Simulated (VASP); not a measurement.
# Ga2Os in VASP: notebook

The runs below take Ga2Os through single point, with PBEsol.

All numbers are computed with VASP 6.6.1; they aren't measurements. Logs are shortened: lines on timing, memory, paths and dates and some standing lists are left out, and cuts for length are marked.

## 1. The cell of the first run

It takes space group Fddd (No. 70, orthorhombic). Conventional cell: a = 4.713 Å, b = 8.209 Å, c = 8.695 Å, α = 90.00°, β = 90.00°, γ = 90.00°. Ga (site symmetry 2) has 5 Os at 2.56 to 2.73 Å and 9 Ga at 2.57 to 3.21 Å within 3.4 Å. Os (site symmetry 222) has 10 Ga at 2.56 to 2.73 Å and 4 Os at 3.21 Å within 3.4 Å.

## 2. Single point, PBEsol

Input file INCAR:

```
SYSTEM = Ga2Os
  ALGO = Normal
  EDIFF = 1E-6
  ENCUT = 520
  GGA = PS
  ISIF = 2
  ISMEAR = 0
  LASPH = .True.
  LCHARG = .False.
  LREAL = .False.
  LWAVE = .False.
  NBANDS = 43
  NELM = 100
  PREC = Accurate
  SIGMA = 0.02
```

Input file KPOINTS:

```
k-points
0
Gamma
  8 8 8
  0 0 0
```

Input file POSCAR:

```
Ga2Os
1.0
    0.0000000000      4.1043682006      4.3474900397
    2.3565135127      0.0000000000      4.3474900397
    2.3565135127      4.1043682006      0.0000000000
Ga Os
4 2
Direct
    0.0826471074      0.4173528926      0.0826471074
    0.4173528926      0.0826471074      0.4173528926
    0.1673528926      0.8326471074      0.1673528926
    0.8326471074      0.1673528926      0.8326471074
    0.7500000000      0.7500000000      0.7500000000
    0.5000000000      0.5000000000      0.5000000000
```

Potentials or basis: VASP PAW PBE potentials, release 64 (Ga_d, Os).

The run is started by

```console
cat potpaw_PBE.64/Ga_d/POTCAR potpaw_PBE.64/Os/POTCAR > POTCAR
mpirun -np 1 vasp_std > vasp.out
```

OUTCAR:

```text
SYSTEM = Ga2Os
   EDIFF = 1E-6
   ENCUT = 520
   GGA = PS
   ISIF = 2
   ISMEAR = 0
   LASPH = .True.
   LREAL = .False.
   NELM = 100
   PREC = Accurate

 ion  position               nearest neighbor table
   1  0.083  0.417  0.083-   6 2.56   6 2.56   3 2.57   3 2.57   2 2.72   2 2.72   5 2.73   5 2.73
                             5 2.73   2 2.75
   2  0.417  0.083  0.417-   6 2.56   6 2.56   4 2.57   4 2.57   1 2.72   1 2.72   5 2.73   5 2.73
                             5 2.73   1 2.75
   3  0.167  0.833  0.167-   5 2.56   5 2.56   1 2.57   1 2.57   4 2.72   4 2.72   6 2.73   6 2.73
                             6 2.73   4 2.75
   4  0.833  0.167  0.833-   5 2.56   5 2.56   2 2.57   2 2.57   3 2.72   3 2.72   6 2.73   6 2.73
                             6 2.73   3 2.75
   5  0.750  0.750  0.750-   4 2.56   3 2.56   4 2.56   3 2.56   2 2.73   2 2.73   1 2.73   1 2.73
                             1 2.73   2 2.73   6 3.21   6 3.21   6 3.21   6 3.21
   6  0.500  0.500  0.500-   1 2.56   2 2.56   1 2.56   2 2.56   3 2.73   3 2.73   4 2.73   4 2.73
                             3 2.73   4 2.73   5 3.21   5 3.21   5 3.21   5 3.21

  LATTYP: Found a face centered orthorhombic cell.
 ALAT       =     4.7130270254
 B/A-ratio  =     1.7417121432
 C/A-ratio  =     1.8448822874

  Lattice vectors:

 A1 = (   0.0000000000,   4.1043682006,   4.3474900397)
 A2 = (   2.3565135127,   0.0000000000,   4.3474900397)
 A3 = (   2.3565135127,   4.1043682006,   0.0000000000)

Analysis of symmetry for initial positions (statically):
=====================================================================
 Subroutine PRICEL returns:
 Original cell was already a primitive cell.

 Routine SETGRP: Setting up the symmetry group for a
 face centered orthorhombic supercell.

 Subroutine GETGRP returns: Found  8 space group operations
 (whereof  4 operations were pure point group operations)
 out of a pool of  8 trial point group operations.

The static configuration has the point symmetry D_2 .
 The point group associated with its full space group is D_2h.

Analysis of symmetry for dynamics (positions and initial velocities):
=====================================================================
 Subroutine PRICEL returns:
 Original cell was already a primitive cell.

 Routine SETGRP: Setting up the symmetry group for a
 face centered orthorhombic supercell.

 Subroutine GETGRP returns: Found  8 space group operations
 (whereof  4 operations were pure point group operations)
 out of a pool of  8 trial point group operations.

The dynamic configuration has the point symmetry D_2 .
 The point group associated with its full space group is D_2h.

 Subroutine INISYM returns: Found  8 space group operations
 (whereof  4 operations are pure point group operations),
 and found     1 'primitive' translations

----------------------------------------------------------------------------------------

                                     Primitive cell

  volume of cell :      84.0978

  direct lattice vectors                    reciprocal lattice vectors
     0.000000000  4.104368201  4.347490040    -0.212177862  0.121821429  0.115008889
     2.356513513  0.000000000  4.347490040     0.212177862 -0.121821429  0.115008889
     2.356513513  4.104368201  0.000000000     0.212177862  0.121821429 -0.115008889

  length of vectors
     5.978838346  4.945080948  4.732757575     0.270345983  0.270345983  0.270345983

  position of ions in fractional coordinates (direct lattice)
     0.082647107  0.417352893  0.082647107
     0.417352893  0.082647107  0.417352893
     0.167352893  0.832647107  0.167352893
     0.832647107  0.167352893  0.832647107
     0.750000000  0.750000000  0.750000000
     0.500000000  0.500000000  0.500000000

  ion indices of the primitive-cell ions
   primitive index   ion index
                 1           1
                 2           2
                 3           3
                 4           4
                 5           5
                 6           6

----------------------------------------------------------------------------------------

 KPOINTS: k-points

Automatic generation of k-mesh.
 Grid dimensions read from file:
 generate k-points for:    8    8    8

 Generating k-lattice:

  Cartesian coordinates                     Fractional coordinates (reciprocal lattice)
    -0.026522233  0.015227679  0.014376111     0.125000000  0.000000000  0.000000000
     0.026522233 -0.015227679  0.014376111     0.000000000  0.125000000  0.000000000
     0.026522233  0.015227679 -0.014376111     0.000000000  0.000000000  0.125000000

  Length of vectors
     0.033793248  0.033793248  0.033793248

  Shift w.r.t. Gamma in fractional coordinates (k-lattice)
     0.000000000  0.000000000  0.000000000

 Subroutine IBZKPT returns following result:
 ===========================================

 Found     95 irreducible k-points:

 Following reciprocal coordinates:
            Coordinates               Weight
  0.000000  0.000000  0.000000      1.000000
  0.125000 -0.000000 -0.000000      8.000000
  0.250000 -0.000000 -0.000000      8.000000
  0.375000  0.000000 -0.000000      8.000000
  0.500000 -0.000000 -0.000000      4.000000
  0.125000  0.125000  0.000000      2.000000
[... 16 lines left out ...]
  0.250000 -0.000000  0.125000      8.000000
  0.375000 -0.000000  0.125000      8.000000
 [... further k-points ...]
   k-points           NKPTS =     95   k-points in BZ     NKDIM =     95   number of bands    NBANDS=     43
   number of dos      NEDOS =    301   number of ions     NIONS =      6
   total plane-waves  NPLWV =  69120
   dimension x,y,z NGX =    48 NGY =   40 NGZ =   36
   dimension x,y,z NGXF=    96 NGYF=   80 NGZF=   72
   ions per type =               4   2
   NGX,Y,Z   is equivalent  to a cutoff of  13.35, 13.45, 12.65 a.u.
   NGXF,Y,Z  is equivalent  to a cutoff of  26.69, 26.89, 25.29 a.u.
 SYSTEM =  Ga2Os
   PREC   = accura    normal or accurate (medium, high low for compatibility)
   ISTART =      0    job   : 0-new  1-cont  2-samecut
   ICHARG =      2    charge: 1-file 2-atom 10-const
   ISPIN  =      1    spin polarized calculation?
   LNONCOLLINEAR =      F non collinear calculations
   LSORBIT =      F    spin-orbit coupling
   LASPH  =      T    aspherical Exc in radial PAW
   ENCUT  =  520.0 eV  38.22 Ry    6.18 a.u.  11.12  9.19  8.80*2*pi/ulx,y,z
   NELM   =    100;   NELMIN=  2; NELMDL= -5     # of ELM steps
   EDIFF  = 0.1E-05   stopping-criterion for ELM
   LREAL  =      F    real-space projection
   EDIFFG = 0.1E-04   stopping-criterion for IOM
   NSW    =      0    number of steps for IOM
   IBRION =     -1    ionic relax: 0-MD 1-quasi-New 2-CG
   NFREE  =      0    steps in history (QN), initial steepest desc. (CG)
   ISIF   =      2    stress and relaxation
   ISYM   =      2    0-nonsym 1-usesym 2-fastsym
   POTIM  = 0.5000    time-step for ionic-motion
   TEBEG  =    0.0;   TEEND  =   0.0 temperature during run
   PSTRESS=    0.0 pullay stress
   NELECT =      68.0000    total number of electrons
   NUPDOWN=      -1.0000    fix difference up-down
   EMIN   =  10.00;   EMAX   =-10.00  energy-range for DOS
   EFERMI =   0.00;   METHOD = LEGACY
   ISMEAR =     0;   SIGMA  =   0.02  broadening in eV -4-tet -1-fermi 0-gaus
   EFERMI_NEDOS =   21; number of points for ismear=-14 and -15
   IALGO  =     38    algorithm
   IMIX   =      4    mixing-type and parameters
     AMIX     =   0.40;   BMIX     =  1.00
     AMIX_MAG =   1.60;   BMIX_MAG =  1.00
  volume/ion in A,a.u.               =      14.02        94.59
  Fermi-wavevector in a.u.,A,eV,Ry     =   1.525163  2.882140 31.648803  2.326121
  Thomas-Fermi vector in A             =   2.633371
   LORBIT       =      0    0 simple, 1 ext, 2 COOP (PROOUT), +10 PAW based schemes
   GGA     = PS    functional components
   LHFCALC =     F    Hartree Fock is set to
   AEXX    =    0.0000 exact exchange contribution
   IVDW    =     0    specifies the selected vdW correction
   LEPSILON=     F    determine dielectric tensor
   LRPA    =     F    only Hartree local field effects (RPA)
 non-spin polarized calculation
 Gauss-broadening in eV      SIGMA  =   0.02
  energy-cutoff  :      520.00
  volume of cell :       84.10
 maximum number of plane-waves:      2288
 NGX is ok and might be reduce to    48
   NGX = 23   NGY = 19   NGZ = 17

 number of electron      67.9999995 magnetization

 Free energy of the ion-electron system (eV)
  ---------------------------------------------------
  ext. energy  EPLUGINS =         0.00000000
  ---------------------------------------------------
  free energy    TOTEN  =       -39.11932110 eV

  energy without entropy =      -39.11932110  energy(sigma->0) =      -39.11932110

 E-fermi :   8.3294     XC(G=0): -13.2109

 val. band max:        8.2320417195   @ k =   0.0000   0.0000   0.0000
 cond. band min:       8.9723667096   @ k =  -0.1250   0.2500   0.2500
 fundamental gap:      0.7403249901
 Fermi energy:         8.3293827752

 k-point     1 :       0.0000    0.0000    0.0000
  band No.  band energies     occupation
      1      -6.7681      2.00000
      2      -6.7314      2.00000
      3      -6.6755      2.00000
      4      -6.6285      2.00000
      5      -6.5466      2.00000
      6      -6.5290      2.00000
[... 35 lines left out ...]
     42      12.0640      0.00000
     43      12.0878      0.00000

 k-point     2 :       0.1250   -0.0000   -0.0000
  band No.  band energies     occupation
      1      -6.7676      2.00000
      2      -6.7153      2.00000
      3      -6.7039      2.00000
      4      -6.5926      2.00000
      5      -6.5831      2.00000
      6      -6.5544      2.00000
[... 35 lines left out ...]
     42      13.1836      0.00000
     43      13.8686      0.00000

 k-point     3 :       0.2500   -0.0000   -0.0000
  band No.  band energies     occupation
      1      -6.7655      2.00000
      2      -6.7209      2.00000
      3      -6.6804      2.00000
      4      -6.6435      2.00000
      5      -6.6051      2.00000
      6      -6.5734      2.00000
[... 919 lines left out ...]
      6      -6.5745      2.00000
[... 35 lines left out ...]
     42      13.1144      0.00000
     43      14.2810      0.00000

 k-point    24 :       0.3750   -0.0000    0.1250
  band No.  band energies     occupation
      1      -6.7641      2.00000
      2      -6.7272      2.00000
      3      -6.6818      2.00000
      4      -6.6775      2.00000
      5      -6.6006      2.00000
      6      -6.5864      2.00000
[... 35 lines left out ...]
     42      13.9255      0.00000
     43      15.7289      0.00000

 [... further k-points ...]

------------------------ aborting loop because EDIFF is reached ----------------------------------------

  FORCE on cell =-STRESS in cart. coord.  units (eV):
  Direction    XX          YY          ZZ          XY          YZ          ZX
  --------------------------------------------------------------------------------------
  -------------------------------------------------------------------------------------
  Total        0.2123690      0.2410831      0.2625090      0.0000000      0.0000000      0.0000000
  in kB        4.0459159      4.5929586      5.0011504      0.0000000      0.0000000      0.0000000
  external PRESSURE =       4.5466749 kB  Pullay stress =       0.0000000 kB

 VOLUME and BASIS-vectors are now :
 -----------------------------------------------------------------------------
  energy-cutoff  :      520.00
  volume of cell :       84.10
      direct lattice vectors                 reciprocal lattice vectors
     0.000000000  4.104368201  4.347490040    -0.212177862  0.121821429  0.115008889
     2.356513513  0.000000000  4.347490040     0.212177862 -0.121821429  0.115008889
     2.356513513  4.104368201  0.000000000     0.212177862  0.121821429 -0.115008889

 POSITION                                       TOTAL-FORCE (eV/Angst)
 -----------------------------------------------------------------------------------
      1.17826      0.67843      2.17375         0.000000      0.001323      0.000000
      1.17826      3.42594      2.17375         0.000000     -0.001323      0.000000
      2.35651      1.37376      4.34749         0.000000     -0.001323      0.000000
      2.35651      6.83498      4.34749         0.000000      0.001323      0.000000
      3.53477      6.15655      6.52124        -0.000000     -0.000000     -0.000000
      2.35651      4.10437      4.34749         0.000000     -0.000000      0.000000
 -----------------------------------------------------------------------------------
    total drift:                                0.000000      0.000000      0.000000

  FREE ENERGIE OF THE ION-ELECTRON SYSTEM (eV)
  ---------------------------------------------------
  free  energy   TOTEN  =       -39.1193211010 eV

  energy  without entropy=      -39.1193211010  energy(sigma->0) =      -39.11932110
```

Wall time 4.5 min (1 thread of Intel Xeon 6975P-C (Granite Rapids), shared host); peak memory 0.42 GiB.

Results:

- Free energy: -39.1193 eV
- Pressure: 0.5 GPa
- Band gap on the k mesh: 0.74 eV (least direct gap 0.93 eV)

Stress tensor (GPa, compression positive):
```
0.40 0.00 0.00
0.00 0.46 0.00
0.00 0.00 0.50
```

Levels at points of the mesh, in eV from the valence-band top:
```tsv
k point	band 32	band 33	band 34	band 35	band 36	band 37
(0.00, 0.00, 0.00)	-1.62	-0.47	0.00	2.15	3.22	3.37
(0.50, 0.00, 0.00)	-1.69	-0.50	-0.17	0.76	1.18	2.05
(0.50, 0.50, 0.00)	-1.38	-1.03	-1.03	2.91	2.91	3.21
(0.50, 0.00, 0.50)	-2.21	-0.64	-0.64	2.41	2.41	2.66
(0.00, 0.50, 0.50)	-2.18	-0.83	-0.83	1.01	1.01	4.06
```

Caveat: the PAW data sets were made with another functional, which shifts forces and pressure a little; spin-orbit coupling is left out, which moves the levels of the heavy elements. A k mesh can miss the band edges.

## 3. Single point, PBEsol

This run uses another cell than the first one, of 14.16 Å³/atom.

Input file INCAR:

```
PREC = Accurate
ENCUT = 520
EDIFF = 1E-6
ISMEAR = 0
SIGMA = 0.02
LREAL = False
LASPH = True
NELM = 60
ALGO = Normal
ISIF = 2
LWAVE = False
LCHARG = False
GGA = PS
NBANDS = 43
```

Input file KPOINTS:

```
Automatic mesh
0
Gamma
  8 8 8
```

Input file POSCAR:

```
Ga2Os
1.0
    0.0000000000      4.1238064642      4.3567006976
    2.3648083301      0.0000000000      4.3567006976
    2.3648083301      4.1238064642      0.0000000000
Ga Os
4 2
Direct
    0.0824806936      0.4175193064      0.0824806936
    0.4175193064      0.0824806936      0.4175193064
    0.1675193064      0.8324806936      0.1675193064
    0.8324806936      0.1675193064      0.8324806936
    0.7500000000      0.7500000000      0.7500000000
    0.5000000000      0.5000000000      0.5000000000
```

Potentials or basis: VASP PAW PBE potentials, release 64 (Ga_d, Os).

The run is started by

```console
cat potpaw_PBE.64/Ga_d/POTCAR potpaw_PBE.64/Os/POTCAR > POTCAR
mpirun -np 1 vasp_std > vasp.out
```

Wall time 3.7 min (1 thread of Intel Xeon 6975P-C (Granite Rapids), shared host); peak memory 0.43 GiB.

Results (log left out):

* Free energy: -39.1156 eV
* Pressure: -1.6 GPa
* Band gap on the k mesh: 0.73 eV (least direct gap 0.92 eV)

Levels at points of the mesh, in eV from the valence-band top:
```csv
k point,band 32,band 33,band 34,band 35,band 36,band 37
"(0.00, 0.00, 0.00)",-1.62,-0.46,0.00,2.11,3.18,3.31
"(0.50, 0.00, 0.00)",-1.66,-0.50,-0.18,0.75,1.17,2.01
"(0.50, 0.50, 0.00)",-1.37,-1.01,-1.01,2.87,2.87,3.17
"(0.50, 0.00, 0.50)",-2.18,-0.64,-0.64,2.38,2.38,2.63
"(0.00, 0.50, 0.50)",-2.15,-0.82,-0.82,0.99,0.99,4.01
```

Caveat: the PAW data sets were made with another functional, which shifts forces and pressure a little; spin-orbit coupling is left out, which moves the levels of the heavy elements. A k mesh can miss the band edges.

(Continued in part 2 of 2.)
